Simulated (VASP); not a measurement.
# LiPb (Pm-3m) in VASP: further runs, part 2 of 2

VASP 6.6.1. The steps go on from the part before.

## Step 3: Single point, r2SCAN

This run uses another cell than the first one, of 22.18 Å³/atom.

Input file POSCAR:

```
LiPb
1.0
    3.5400846200      0.0000000000      0.0000000000
    0.0000000000      3.5400846200      0.0000000000
    0.0000000000      0.0000000000      3.5400846200
Li Pb
1 1
Direct
    0.5000000000      0.5000000000      0.5000000000
    0.0000000000      0.0000000000      0.0000000000
```

Input file INCAR.step1:

```
PREC = Accurate
ENCUT = 520
ISMEAR = -1
SIGMA = 0.1
LREAL = False
LASPH = True
NELM = 60
NBANDS = 16
GGA = PE
ALGO = Normal
EDIFF = 1E-4
LWAVE = True
LCHARG = False
```

Input file INCAR.step2:

```
PREC = Accurate
ENCUT = 520
EDIFF = 1E-7
ISMEAR = -1
SIGMA = 0.1
LREAL = False
LASPH = True
NELM = 60
ALGO = Normal
ISIF = 2
LWAVE = False
LCHARG = False
METAGGA = R2SCAN
LMIXTAU = True
NBANDS = 16
ISTART = 1
```

Input file KPOINTS:

```
regular mesh
0
Gamma
  10 10 10
```

Potentials or basis: VASP PAW PBE potentials, release 64 (Li_sv, Pb_d).

Command:

```bash
cat potpaw_PBE.64/Li_sv/POTCAR potpaw_PBE.64/Pb_d/POTCAR > POTCAR
cp INCAR.step1 INCAR
mpirun -np 1 vasp_std > vasp.out
cp INCAR.step2 INCAR
mpirun -np 1 vasp_std > vasp.out
```

OUTCAR:

```text
PREC = Accurate
   ENCUT = 520
   EDIFF = 1E-7
   ISMEAR = -1
   LREAL = False
   LASPH = True
   NELM = 60
   ISIF = 2
   METAGGA = R2SCAN
   ISTART = 1

 ion  position               nearest neighbor table
   1  0.500  0.500  0.500-   2 3.07   2 3.07   2 3.07   2 3.07   2 3.07   2 3.07   2 3.07   2 3.07

   2  0.000  0.000  0.000-   1 3.07   1 3.07   1 3.07   1 3.07   1 3.07   1 3.07   1 3.07   1 3.07

  LATTYP: Found a simple cubic cell.
 ALAT       =     3.5400846200

  Lattice vectors:

 A1 = (   3.5400846200,   0.0000000000,   0.0000000000)
 A2 = (   0.0000000000,   3.5400846200,   0.0000000000)
 A3 = (   0.0000000000,   0.0000000000,   3.5400846200)

Analysis of symmetry for initial positions (statically):
=====================================================================
 Subroutine PRICEL returns:
 Original cell was already a primitive cell.

 Routine SETGRP: Setting up the symmetry group for a
 simple cubic supercell.

 Subroutine GETGRP returns: Found 48 space group operations
 (whereof 48 operations were pure point group operations)
 out of a pool of 48 trial point group operations.

The static configuration has the point symmetry O_h .

Analysis of symmetry for dynamics (positions and initial velocities):
=====================================================================
 Subroutine PRICEL returns:
 Original cell was already a primitive cell.

 Routine SETGRP: Setting up the symmetry group for a
 simple cubic supercell.

 Subroutine GETGRP returns: Found 48 space group operations
 (whereof 48 operations were pure point group operations)
 out of a pool of 48 trial point group operations.

The dynamic configuration has the point symmetry O_h .

 Subroutine INISYM returns: Found 48 space group operations
 (whereof 48 operations are pure point group operations),
[... 110 lines left out ...]
   EFERMI =   0.00;   METHOD = LEGACY
   ISMEAR =    -1;   SIGMA  =   0.10  broadening in eV -4-tet -1-fermi 0-gaus
   EFERMI_NEDOS =   21; number of points for ismear=-14 and -15
   IALGO  =     38    algorithm
   IMIX   =      4    mixing-type and parameters
     AMIX     =   0.40;   BMIX     =  1.00
     AMIX_MAG =   1.60;   BMIX_MAG =  1.00
  volume/ion in A,a.u.               =      22.18       149.70
  Fermi-wavevector in a.u.,A,eV,Ry     =   1.189079  2.247034 19.237409  1.413910
  Thomas-Fermi vector in A             =   2.325195
   LORBIT       =      0    0 simple, 1 ext, 2 COOP (PROOUT), +10 PAW based schemes
   METAGGA = R2SCAN    functional components
   LHFCALC =     F    Hartree Fock is set to
   AEXX    =    0.0000 exact exchange contribution
   IVDW    =     0    specifies the selected vdW correction
   LEPSILON=     F    determine dielectric tensor
   LRPA    =     F    only Hartree local field effects (RPA)
 non-spin polarized calculation
  energy-cutoff  :      520.00
  volume of cell :       44.37
 maximum number of plane-waves:      1222
 NGX is ok and might be reduce to    28
   NGX = 13   NGY = 13   NGZ = 13

 number of electron      17.0000014 magnetization

 Free energy of the ion-electron system (eV)
  ---------------------------------------------------
  ext. energy  EPLUGINS =         0.00000000
  ---------------------------------------------------
  free energy    TOTEN  =       -59.34562688 eV

  energy without entropy =      -59.32789544  energy(sigma->0) =      -59.33676116

 E-fermi :   5.4855     XC(G=0): -10.1815

 val. band max:        5.3499514600   @ k =   0.5000   0.5000   0.4000
 cond. band min:       5.5022524844   @ k =   0.5000   0.3000   0.3000
 fundamental gap:      0.1523010244
 Fermi energy:         5.4854762363

 k-point     1 :       0.0000    0.0000    0.0000
  band No.  band energies     occupation
      1     -43.0233      2.00000
      2     -11.9928      2.00000
      3     -11.9928      2.00000
      4     -11.7264      2.00000
      5     -11.7264      2.00000
      6     -11.7264      2.00000
[... 433 lines left out ...]
      3     -11.8220      2.00000
      4     -11.7916      2.00000
      5     -11.7912      2.00000
      6     -11.7377      2.00000
[... 8 lines left out ...]
     15      17.1957      0.00000
     16      19.0019      0.00000

 [... further k-points ...]

------------------------ aborting loop because EDIFF is reached ----------------------------------------

  FORCE on cell =-STRESS in cart. coord.  units (eV):
  Direction    XX          YY          ZZ          XY          YZ          ZX
  --------------------------------------------------------------------------------------
  -------------------------------------------------------------------------------------
  Total       -0.0628572     -0.0628572     -0.0628572      0.0000000      0.0000000      0.0000000
  in kB       -2.2699952     -2.2699952     -2.2699952      0.0000000      0.0000000      0.0000000
  external PRESSURE =      -2.2699952 kB  Pullay stress =       0.0000000 kB

 VOLUME and BASIS-vectors are now :
 -----------------------------------------------------------------------------
  energy-cutoff  :      520.00
  volume of cell :       44.37
      direct lattice vectors                 reciprocal lattice vectors
     3.540084620  0.000000000  0.000000000     0.282479123  0.000000000  0.000000000
     0.000000000  3.540084620  0.000000000     0.000000000  0.282479123  0.000000000
     0.000000000  0.000000000  3.540084620     0.000000000  0.000000000  0.282479123

 POSITION                                       TOTAL-FORCE (eV/Angst)
 -----------------------------------------------------------------------------------
      1.77004      1.77004      1.77004         0.000000      0.000000      0.000000
      0.00000      0.00000      0.00000         0.000000      0.000000      0.000000
 -----------------------------------------------------------------------------------
    total drift:                               -0.000000      0.000000      0.000000

  FREE ENERGIE OF THE ION-ELECTRON SYSTEM (eV)
  ---------------------------------------------------
  free  energy   TOTEN  =       -59.3456268818 eV

  energy  without entropy=      -59.3278954409  energy(sigma->0) =      -59.33676116
```

OUTCAR.step1:

```text
PREC = Accurate
   ENCUT = 520
   ISMEAR = -1
   LREAL = False
   LASPH = True
[... 678 lines left out ...]
      1.77004      1.77004      1.77004         0.000000      0.000000      0.000000
      0.00000      0.00000      0.00000         0.000000      0.000000      0.000000
 -----------------------------------------------------------------------------------
    total drift:                               -0.000000      0.000000      0.000000

  FREE ENERGIE OF THE ION-ELECTRON SYSTEM (eV)
  ---------------------------------------------------
  free  energy   TOTEN  =        -6.0357173135 eV

  energy  without entropy=       -6.0160903253  energy(sigma->0) =       -6.02590382
```

OSZICAR.step1:

```text
N       E                     dE             d eps       ncg     rms          rms(c)
DAV:   1     0.132465496370E+03    0.13247E+03   -0.78541E+03  1792   0.116E+03
DAV:   2     0.297704312600E+01   -0.12949E+03   -0.12500E+03  1920   0.305E+02
DAV:   3    -0.588687228301E+01   -0.88639E+01   -0.87694E+01  3392   0.724E+01
DAV:   4    -0.608291179817E+01   -0.19604E+00   -0.19546E+00  2200   0.844E+00
DAV:   5    -0.608899272239E+01   -0.60809E-02   -0.60777E-02  2928   0.153E+00    0.113E+00
DAV:   6    -0.604615548535E+01    0.42837E-01   -0.53974E-02  2376   0.356E+00    0.543E-01
DAV:   7    -0.603647442019E+01    0.96811E-02   -0.19627E-02  2464   0.188E+00    0.160E-01
DAV:   8    -0.603571175294E+01    0.76267E-03   -0.13708E-03  2632   0.478E-01    0.161E-02
DAV:   9    -0.603571731351E+01   -0.55606E-05   -0.99175E-05  1864   0.997E-02
   1 F= -.60357173E+01 E0= -.60259038E+01  d E =-.196270E-01
```

Wall time 2 min (1 thread of Intel Xeon 6975P-C (Granite Rapids), shared host); peak memory 0.19 GiB.

What came out:

| Item | Value |
| --- | --- |
| Free energy | -59.3456 eV |
| Band gap on the k mesh | zero (an odd number of electrons rules out a gap without spin polarisation) |

Levels at points of the mesh, in eV from the Fermi level:
```
           k point  band 4  band 5  band 6  band 7  band 8  band 9  band 10  band 11  band 12  band 13
(0.00, 0.00, 0.00)  -17.21  -17.21  -17.21  -11.05    2.45    2.45     2.45     6.33     6.79     6.79
(0.50, 0.00, 0.00)  -17.30  -17.24  -17.20   -9.42   -4.19    4.81     4.81     6.66     8.05     8.05
(0.50, 0.50, 0.00)  -17.29  -17.29  -17.08   -7.58   -2.95   -2.95     2.69     6.79     9.38     9.74
(0.50, 0.50, 0.50)  -17.40  -17.07  -17.07   -5.87   -0.73   -0.73    -0.73     2.85     2.85     2.85
```

Caveat: the cutoff is under 1.25 times the usual one of these potentials, so pressure, stress and relaxed cells hold a basis-set (Pulay) error; the PAW data sets were made with another functional, which shifts forces and pressure a little; spin-orbit coupling is left out, which moves the levels of the heavy elements.

The gap in the log of VASP goes by the Fermi energy; the results here count the filled bands.